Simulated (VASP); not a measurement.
# ZrO2: the relaxed cell at several levels

Which functional gives the lattice of ZrO2 as experiment finds it, and is a dearer one worth its cost? The levels: PBE, LDA, r2SCAN and PBE + D3(BJ). LASPH is on for some levels and off for others; the table marks which. The start is a cell from a database of measured crystal structures.

Method: PBE; plane waves and PAW (Zr_sv, O), in the first sound run; inputs show where later runs differ, in VASP 6.6.1.

Most raw output is cut from this account.

## 1. Starting point

Before any relaxation, the start is as follows. Symmetry: Fm-3m, No. 225, cubic system. The conventional cell has a = 5.090 Å, b = 5.090 Å, c = 5.090 Å, α = 90.00°, β = 90.00°, γ = 90.00°. Nearest to Zr lie 8 O at 2.20 Å. Nearest to O lie 4 Zr at 2.20 Å. Farther neighbours and most contacts between anions are not listed.

## 2. Relaxation with PBE

Properties are meant for the cell that this level of theory prefers, so cell and atoms are relaxed first (ISIF = 3) until forces and stress are small; EDIFFG sets the threshold. PBE, the usual starting point, adds the gradient of the density.

Contents of INCAR:

```
SYSTEM = ZrO2
PREC = Accurate
ENCUT = 560
EDIFF = 1E-06
NELM = 100
ISMEAR = -1
SIGMA = 0.05
LREAL = .FALSE.
ALGO = Normal
GGA = PE
NBANDS = 18
LORBIT = 11
LWAVE = .FALSE.
LCHARG = .FALSE.
KPAR = 2
IBRION = 2
NSW = 60
ISIF = 3
EDIFFG = -0.01
```

Contents of POSCAR:

```
ZrO2
1.0
    0.0000000000      2.5450000000      2.5450000000
    2.5450000000      0.0000000000      2.5450000000
    2.5450000000      2.5450000000      0.0000000000
Zr O
1 2
Direct
    0.0000000000      0.0000000000      0.0000000000
    0.2500000000      0.2500000000      0.2500000000
    0.7500000000      0.7500000000      0.7500000000
```

Contents of KPOINTS:

```
Automatic mesh
0
Gamma
8 8 8
0 0 0
```

The projector-augmented-wave data sets are Zr_sv and O (PBE family, release 64).

Command:

```console
> mpirun -np 2 vasp_std
```

Run time: 11 s. Hardware: 2 MPI ranks of Intel Xeon 6975P-C (Granite Rapids), shared host; peak memory 0.31 GiB; 21 s of CPU time.

The gap is read on the k-mesh alone, so it is an upper bound where the band edges lie off the mesh. The run keeps the 48 symmetry operations of its start, so it cannot find a distortion of lower symmetry.

Step by step:

```
step  energy less that of the first step (eV)  largest force (eV/Å)  pressure (GPa)  volume (Å³)
   1                                   0.0000                0.0000            3.92        32.97
   2                                   0.0057                0.0000           -5.03        34.27
   3                                  -0.0065                0.0000           -0.01        33.51
```

```
conventional cell, symmetrised  before  after  change
                         a (Å)   5.090  5.118  +0.5 %
                         b (Å)   5.090  5.118  +0.5 %
                         c (Å)   5.090  5.118  +0.5 %
              volume (Å³/atom)   10.99  11.17  +1.6 %
```

The relaxed structure:

```
Zr O
1.0
     0.00000    2.55887    2.55887
     2.55887    0.00000    2.55887
     2.55887    2.55887    0.00000
Zr O
1 2
Cartesian
  0.0000 0.0000 0.0000
  1.2794 1.2794 1.2794
  3.8383 3.8383 3.8383
```

This step gave:

| Item | Value |
| --- | --- |
| electrons | 24 |
| bands | 18 |
| irreducible k-points | 29 |
| symmetry operations | 48 |
| free energy (TOTEN) | -28.57 eV |
| Fermi energy | 8.062 eV |
| pressure | -0.01328 GPa |
| metallic | no |
| valence top at k | 0.5, 0.5, 0 |
| conduction bottom at k | 0, 0, 0 |
| least direct gap at k | 0.5, 0.5, 0 |
| SCF cycles over all ionic steps | 31 |
| gap on the k-mesh | 3.307 eV |
| least direct gap on the k-mesh | 3.737 eV |

It ends with forces that vanish by symmetry and a pressure of -0.01 GPa. The volume lies +1.6 % from that of the database's start. The conventional cell has a = 5.118 Å.

## 3. Relaxation with LDA

This step: LDA; plane waves and PAW (Zr_sv, O) (VASP 6.6.1).

LDA, the lowest rung, knows the local density alone.

Changes to INCAR since step 2:

```diff
@@ -9,3 +9,3 @@
 ALGO = Normal
-GGA = PE
+GGA = CA
 NBANDS = 18
```

POSCAR is that of step 2.

KPOINTS is that of step 2.

Command:

```console
> mpirun -np 2 vasp_std
```

The job ended after 10 s (2 MPI ranks; peak memory 0.29 GiB).

The PAW data sets were made with PBE, though LDA sets exist; this is a small mismatch.

Step by step:

```
step  energy less that of the first step (eV)  largest force (eV/Å)  pressure (GPa)  volume (Å³)
   1                                   0.0000                0.0000           -8.43        32.97
   2                                   0.0433                0.0000           15.36        30.29
   3                                  -0.0296                0.0000           -0.13        31.89
```

```
conventional cell, symmetrised  before  after  change
                         a (Å)   5.090  5.034  -1.1 %
                         b (Å)   5.090  5.034  -1.1 %
                         c (Å)   5.090  5.034  -1.1 %
              volume (Å³/atom)   10.99  10.63  -3.3 %
```

Final coordinates:

```
Zr O
1.0
     0.00000    2.51698    2.51698
     2.51698    0.00000    2.51698
     2.51698    2.51698    0.00000
Zr O
1 2
Direct
  0.00000 0.00000 0.00000
  0.25000 0.25000 0.25000
  0.75000 0.75000 0.75000
```

Numbers from this step:

* free energy (TOTEN): -31.46 eV
* Fermi energy: 8.283 eV
* pressure: -0.1337 GPa
* gap on the k-mesh: 3.320 eV
* least direct gap on the k-mesh: 3.773 eV

It ends at 10.63 Å³/atom, -3.3 % from the start, with -0.13 GPa left. The conventional cell has a = 5.034 Å.

## 4. Relaxation with r2SCAN

This step: r2SCAN; plane waves and PAW (Zr_sv, O) (VASP 6.6.1).

r2SCAN adds the kinetic-energy density, costs more than a GGA and is run with LASPH.

Changes to INCAR since step 3:

```diff
@@ -9,3 +9,4 @@
 ALGO = Normal
-GGA = CA
+METAGGA = R2SCAN
+LASPH = .TRUE.
 NBANDS = 18
```

POSCAR is that of step 3.

KPOINTS is that of step 3.

Command:

```console
> mpirun -np 2 vasp_std
```

The job ended after 41 s (2 MPI ranks; peak memory 0.32 GiB).

The PAW data sets were made with PBE, which is usual practice but a small mismatch for other functionals.

Little changed from the start: no atom moved by 0.005 Å and no cell edge by 0.1 %.

It ends at 11.00 Å³/atom, +0.1 % from the start, with 0.01 GPa left. The conventional cell has a = 5.091 Å.

## 5. Relaxation with PBE + D3(BJ)

This step: PBE with D3(BJ); plane waves and PAW (Zr_sv, O) (VASP 6.6.1).

A dispersion term adds the long-range attraction that semilocal functionals lack. D3 with Becke-Johnson damping keeps a finite attraction at short range.

Changes to INCAR since step 4:

```diff
@@ -9,4 +9,4 @@
 ALGO = Normal
-METAGGA = R2SCAN
-LASPH = .TRUE.
+GGA = PE
+IVDW = 12
 NBANDS = 18
```

POSCAR is that of step 4.

KPOINTS is that of step 4.

Command:

```console
> mpirun -np 2 vasp_std
```

Elapsed: 5.2 s, on 2 MPI ranks; peak memory 0.33 GiB.

Little changed from the start: no atom moved by 0.005 Å and no cell edge by 0.1 %.

It ends at 10.99 Å³/atom, under 0.05 % from the start, with -0.14 GPa left. The conventional cell has a = 5.090 Å. Against plain PBE, the dispersion term moves a by -0.5 %.

## 6. The cells as a table

This step: relaxed cells at several levels; plane waves and PAW (VASP 6.6.1).

No new run; the numbers come from the runs before.

Lengths are those of the conventional cell; cost is the wall time of each run, as given at its step, times its ranks, without the set-up around it; LASPH differs between rows, which moves results and costs too. Results by level, by row:

```
       level  volume (Å³/atom)  change from the start (%)  a (Å)  cost (core minutes)  LASPH
         PBE             11.17                        1.6  5.118                0.373    off
         LDA             10.63                       -3.3  5.034                0.333    off
      r2SCAN                11                        0.1  5.091                 1.37     on
PBE + D3(BJ)             10.99                          0   5.09                0.173    off
```

## 7. Results

```
volume, PBE          : 11.17 Å³/atom
volume, LDA          : 10.63 Å³/atom
volume, r2SCAN       : 11.00 Å³/atom
volume, PBE + D3(BJ) : 10.99 Å³/atom
```

What this shows: For ZrO2 the levels give volumes between 10.63 Å³/atom (LDA) and 11.17 Å³/atom (PBE), a spread of 5.1 %, while the cost of the finished runs spans a factor of 7.9. Against the volume of the start, a cell from experiment, PBE + D3(BJ) comes nearest (under 0.05 %) and LDA lies farthest (-3.3 %); thermal expansion is in that cell alone. Within 2 % of it: PBE, r2SCAN and PBE + D3(BJ). The costs hold the number of ionic steps as well as the price of the functional. Adding D3(BJ) to PBE changes the volume by -1.6 % (a by -0.5 %). Within 0.02 Å all end in space group Fm-3m; the runs can't lower the symmetry of the start. LASPH is on for some levels and off for others, so differences between them are not the functional's alone. Each is a single relaxation on the plane waves of the start cell, so larger changes of volume carry a basis-set error that was not tested here. Zero-point and thermal expansion are not included.

[Lines on the potential files, build, host, timing and source positions are cut from VASP's logs without a mark.]

[Logs are printed without paths, hosts, clocks, repeated set-up lines and the standing remarks that a program may print on its own settings, such as how far it seeks lower states.]

[Hosts, paths, dates, database ids (printed as entryN), source tags and the programs' standing remarks are cut or masked in the printed files.]

[A measured line is paired with the nearest computed mode of its activity, which favours agreement.]

[In band tables of VASP the shares of atoms and orbitals are scaled to a sum of 1 inside the atoms' spheres.]
